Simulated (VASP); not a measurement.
# HfS2 with PBEsol: from relaxation to properties, part 5 of 7

How well does PBEsol reproduce what experiment finds for HfS2? The cell is relaxed first, and properties follow on it. The start is a computed cell from the Materials Project.

VASP 6.6.1; PBEsol; plane waves and PAW (Hf_pv, S).

So far, gap on the k-mesh (eV): step 2 (full relaxation (PBEsol)) 1.00; step 6 (density of states (PBEsol)) 0.964. The relaxed cell has a = 3.590, c = 5.925 Å (conventional setting).

**7. Zone-centre phonons (PBEsol) (continued)**

OUTCAR, selected parts (step 7):

```text
   k-points           NKPTS =    168   k-points in BZ     NKDIM =    168   number of bands    NBANDS=     17

   NELECT =      22.0000    total number of electrons

  Total       -0.0528838     -0.0528838      0.0233894      0.0000000      0.0000000      0.0000000
  in kB       -1.2813221     -1.2813221      0.5667019      0.0000000      0.0000000      0.0000000
  external PRESSURE =      -0.6653141 kB  Pullay stress =       0.0000000 kB

 POSITION                                       TOTAL-FORCE (eV/Angst)
 -----------------------------------------------------------------------------------
      0.00000      0.00000      0.00000        -0.000000      0.000000      0.000000
      1.79498      1.03633      4.47890         0.000000     -0.000000     -0.007166
     -0.00000      2.07267      1.44577        -0.000000      0.000000      0.007166
 -----------------------------------------------------------------------------------
    total drift:                               -0.000000      0.000000      0.000000

 MACROSCOPIC STATIC DIELECTRIC TENSOR (including local field effects in DFT)
 ------------------------------------------------------
          10.817757    -0.000000    -0.000000
          -0.000000    10.817757     0.000000
           0.000000     0.000000     5.352927
 ------------------------------------------------------

 PIEZOELECTRIC TENSOR (including local field effects)  for field in x, y, z        (C/m^2)
          XX          YY          ZZ          XY          YZ          ZX
  --------------------------------------------------------------------------------
  x     0.00000     0.00000     0.00000     0.00000     0.00000     0.00000
  y     0.00000     0.00000     0.00000     0.00000     0.00000     0.00000
  z     0.00000     0.00000     0.00000     0.00000     0.00000     0.00000

 BORN EFFECTIVE CHARGES (including local field effects) (in |e|, cummulative output)
 ---------------------------------------------------------------------------------
 ion    1
    1     6.79863    -0.00000     0.00000
    2    -0.00000     6.79863     0.00000
    3     0.00000     0.00000     1.86539
 ion    2
    1    -3.39932     0.00000     0.00000
    2     0.00000    -3.39932    -0.00000
    3     0.00000     0.00000    -0.93270
 ion    3
    1    -3.39932     0.00000     0.00000
    2     0.00000    -3.39932    -0.00000
    3     0.00000     0.00000    -0.93270

 Eigenvectors and eigenvalues of the dynamical matrix
 ----------------------------------------------------

   1 f  =    9.750462 THz    61.263961 2PiTHz  325.240408 cm-1    40.324653 meV
             X         Y         Z           dx          dy          dz
      0.000000  0.000000  0.000000     0.000000    0.000000   -0.000000
      1.794981  1.036333  4.478903     0.000000   -0.000000   -0.707107
     -0.000000  2.072666  1.445768    -0.000000   -0.000000    0.707107

   2 f  =    9.184704 THz    57.709197 2PiTHz  306.368744 cm-1    37.984866 meV
             X         Y         Z           dx          dy          dz
      0.000000  0.000000  0.000000     0.000000    0.000000    0.514077
      1.794981  1.036333  4.478903     0.000000    0.000000   -0.606517
     -0.000000  2.072666  1.445768    -0.000000   -0.000000   -0.606517

   3 f  =    7.760762 THz    48.762306 2PiTHz  258.871156 cm-1    32.095918 meV
             X         Y         Z           dx          dy          dz
      0.000000  0.000000  0.000000     0.000000   -0.000000   -0.000000
      1.794981  1.036333  4.478903     0.632882   -0.315373    0.000000
     -0.000000  2.072666  1.445768    -0.632882    0.315373    0.000000

   4 f  =    7.760762 THz    48.762306 2PiTHz  258.871156 cm-1    32.095918 meV
             X         Y         Z           dx          dy          dz
      0.000000  0.000000  0.000000     0.000000    0.000000   -0.000000
      1.794981  1.036333  4.478903    -0.315373   -0.632882   -0.000000
     -0.000000  2.072666  1.445768     0.315373    0.632882   -0.000000

   5 f  =    4.583581 THz    28.799488 2PiTHz  152.891801 cm-1    18.956159 meV
             X         Y         Z           dx          dy          dz
      0.000000  0.000000  0.000000     0.460768   -0.229601   -0.000000
      1.794981  1.036333  4.478903    -0.542577    0.270366   -0.000000
     -0.000000  2.072666  1.445768    -0.542577    0.270366    0.000000

   6 f  =    4.583581 THz    28.799488 2PiTHz  152.891801 cm-1    18.956159 meV
             X         Y         Z           dx          dy          dz
      0.000000  0.000000  0.000000     0.229601    0.460768    0.000000
      1.794981  1.036333  4.478903    -0.270366   -0.542577    0.000000
     -0.000000  2.072666  1.445768    -0.270366   -0.542577    0.000000

   7 f/i=    0.000561 THz     0.003528 2PiTHz    0.018728 cm-1     0.002322 meV
             X         Y         Z           dx          dy          dz
      0.000000  0.000000  0.000000     0.000000    0.000000   -0.857744
      1.794981  1.036333  4.478903     0.000000    0.000000   -0.363507
     -0.000000  2.072666  1.445768     0.000000    0.000000   -0.363507

   8 f/i=    0.003611 THz     0.022687 2PiTHz    0.120441 cm-1     0.014933 meV
             X         Y         Z           dx          dy          dz
      0.000000  0.000000  0.000000     0.475500    0.713355    0.000000
      1.794981  1.036333  4.478903     0.201902    0.302898    0.000000
     -0.000000  2.072666  1.445768     0.201902    0.302898    0.000000

   9 f/i=    0.003611 THz     0.022687 2PiTHz    0.120441 cm-1     0.014933 meV
             X         Y         Z           dx          dy          dz
      0.000000  0.000000  0.000000    -0.713355    0.475500    0.000000
      1.794981  1.036333  4.478903    -0.302898    0.201902    0.000000
     -0.000000  2.072666  1.445768    -0.302898    0.201902    0.000000

 MACROSCOPIC STATIC DIELECTRIC TENSOR IONIC CONTRIBUTION
 ------------------------------------------------------
          31.141770    -0.000000     0.000000
          -0.000000    31.141770    -0.000000
           0.000000    -0.000000     0.584779
 ------------------------------------------------------

 ELASTIC MODULI CONTR FROM IONIC RELAXATION (kBar)
 Direction    XX          YY          ZZ          XY          YZ          ZX
 --------------------------------------------------------------------------------
 XX        -505.5772   -322.6430   -688.0364      0.0000    272.5196     -0.0000
 YY        -322.6430   -505.5772   -688.0364      0.0000   -272.5196      0.0000
 ZZ        -688.0364   -688.0364  -1143.1599      0.0000      0.0000      0.0000
 XY           0.0000      0.0000      0.0000    -91.4671      0.0000    250.1605
 YZ         272.5196   -272.5196      0.0000      0.0000   -811.9522      0.0000
 ZX          -0.0000      0.0000      0.0000    250.1605      0.0000   -684.1834
 --------------------------------------------------------------------------------

 PIEZOELECTRIC TENSOR IONIC CONTR  for field in x, y, z        (C/m^2)
          XX          YY          ZZ          XY          YZ          ZX
  --------------------------------------------------------------------------------
  x    -0.00000     0.00000    -0.00000     0.00000     0.00000    -0.00000
  y    -0.00000    -0.00000    -0.00000     0.00000    -0.00000    -0.00000
  z     0.00000     0.00000     0.00000    -0.00000    -0.00000     0.00000

[... 6 parts as in an earlier step ...]

[... 4 further parts left out ...]
```

Energies printed during the response cycles are not total energies of the cell.

This step gave:

```yaml
bands: 17
irreducible_k_points: 168
pressure_of_the_cell: -0.06653 GPa
largest_force_of_the_cell: 0.007166 eV/Å
fermi_energy: 3.492 eV
valence_top_at_k: 0.07143, 0.07143, 0
conduction_bottom_at_k: 0.5, 0, 0.5
least_direct_gap_at_k: 0, 0.2857, 0.25
gap_on_the_k_mesh: 0.9484 eV
least_direct_gap_on_the_k_mesh: 1.780 eV
```

Electronic dielectric tensor with local fields:

```
10.82  0.00  0.00
 0.00 10.82  0.00
 0.00  0.00  5.35
```

Ionic part of the static dielectric tensor:

```
31.14  0.00  0.00
 0.00 31.14  0.00
 0.00  0.00  0.58
```

Born effective charge (e), principal values of the symmetric part by kind of site:

| atom | atoms with these values | low | middle | high | mean |
| --- | --- | --- | --- | --- | --- |
| Hf1 | 1 | 1.87 | 6.80 | 6.80 | 5.15 |
| S2 | 2 | -3.40 | -3.40 | -0.93 | -2.58 |

In full for S2:

```
-3.40  0.00  0.00
 0.00 -3.40  0.00
 0.00  0.00 -0.93
```

Infrared lines, with heights relative to the strongest:

```
position (cm⁻¹)  lines merged  squared mode dipole, relative
            153             2                            100
            259             2                            0.0
            306             1                            3.8
            325             1                            0.0
```

Transverse limit, no LO-TO splitting. Modes at Γ, with each element's share of the kinetic energy:

```
mode  frequency (cm⁻¹)  symmetry       IR  Hf %  S %
   1              -0.1  acoustic   6.7e-7    73   27
   2              -0.1  acoustic   6.7e-7    73   27
   3               0.0  acoustic  2.3e-11    74   26
   4             152.9        Eu     0.98    27   73
   5             152.9        Eu     0.98    27   73
   6             258.9        Eg        0     0  100
   7             258.9        Eg        0     0  100
   8             306.4       A2u    0.074    26   74
   9             325.2       A1g        0     0  100
```

Displacements in mode 4 (152.9 cm⁻¹), the largest set to 1:
```
Hf1  0.18  0.36  0.00
S2  -0.50 -1.00  0.00
S3  -0.50 -1.00  0.00
```

Displacements in mode 6 (258.9 cm⁻¹), the largest set to 1:
```
Hf1  0.00  0.00  0.00
S2  -0.50 -1.00  0.00
S3   0.50  1.00  0.00
```

The Born charges sum to zero; the printed set may have that rule imposed, so this is no test. By the characters of their eigenvectors the optical modes sort into (cm⁻¹) Raman active: Eg 259, A1g 325; infrared active: Eu 153, A2u 306. With a centre of inversion no mode is active in both.

Wall times in the study that this comes from, which may hold more runs than are used here (VASP, PBEsol, HfS2, 3 atoms, cutoff 400 eV), all on 2 MPI ranks of Intel Xeon Platinum 8375C at 2.90GHz (Ice Lake), shared host:

| run | k-mesh | runs | wall time |
| --- | --- | --- | --- |
| cell relaxation | 7×7×4 | 2 | 9.2 to 63 s each |
| SCF | 7×7×4 | 1 | 13 s |
| SCF and bands | 7×7×4 | 1 | 47 s |
| SCF and DOS | 11×11×6 | 1 | 41 s |
| DFPT phonons and dielectric response | 14×14×8 | 1 | 24 min |
| dielectric response | 16×16×9 | 1 | 14 min |
| SCF and optical response | 11×11×6 | 1 | 44 s |

[end of part 5 of 7]

[Lines on the potential files, build, host, timing and source positions are cut from VASP's logs without a mark.]

[Logs are printed without paths, hosts, clocks, repeated set-up lines and the standing remarks that a program may print on its own settings, such as how far it seeks lower states.]

[Hosts, paths, dates, database ids (printed as entryN), source tags and the programs' standing remarks are cut or masked in the printed files.]

[A measured line is paired with the nearest computed mode of its activity, which favours agreement.]

[In band tables of VASP the shares of atoms and orbitals are scaled to a sum of 1 inside the atoms' spheres.]
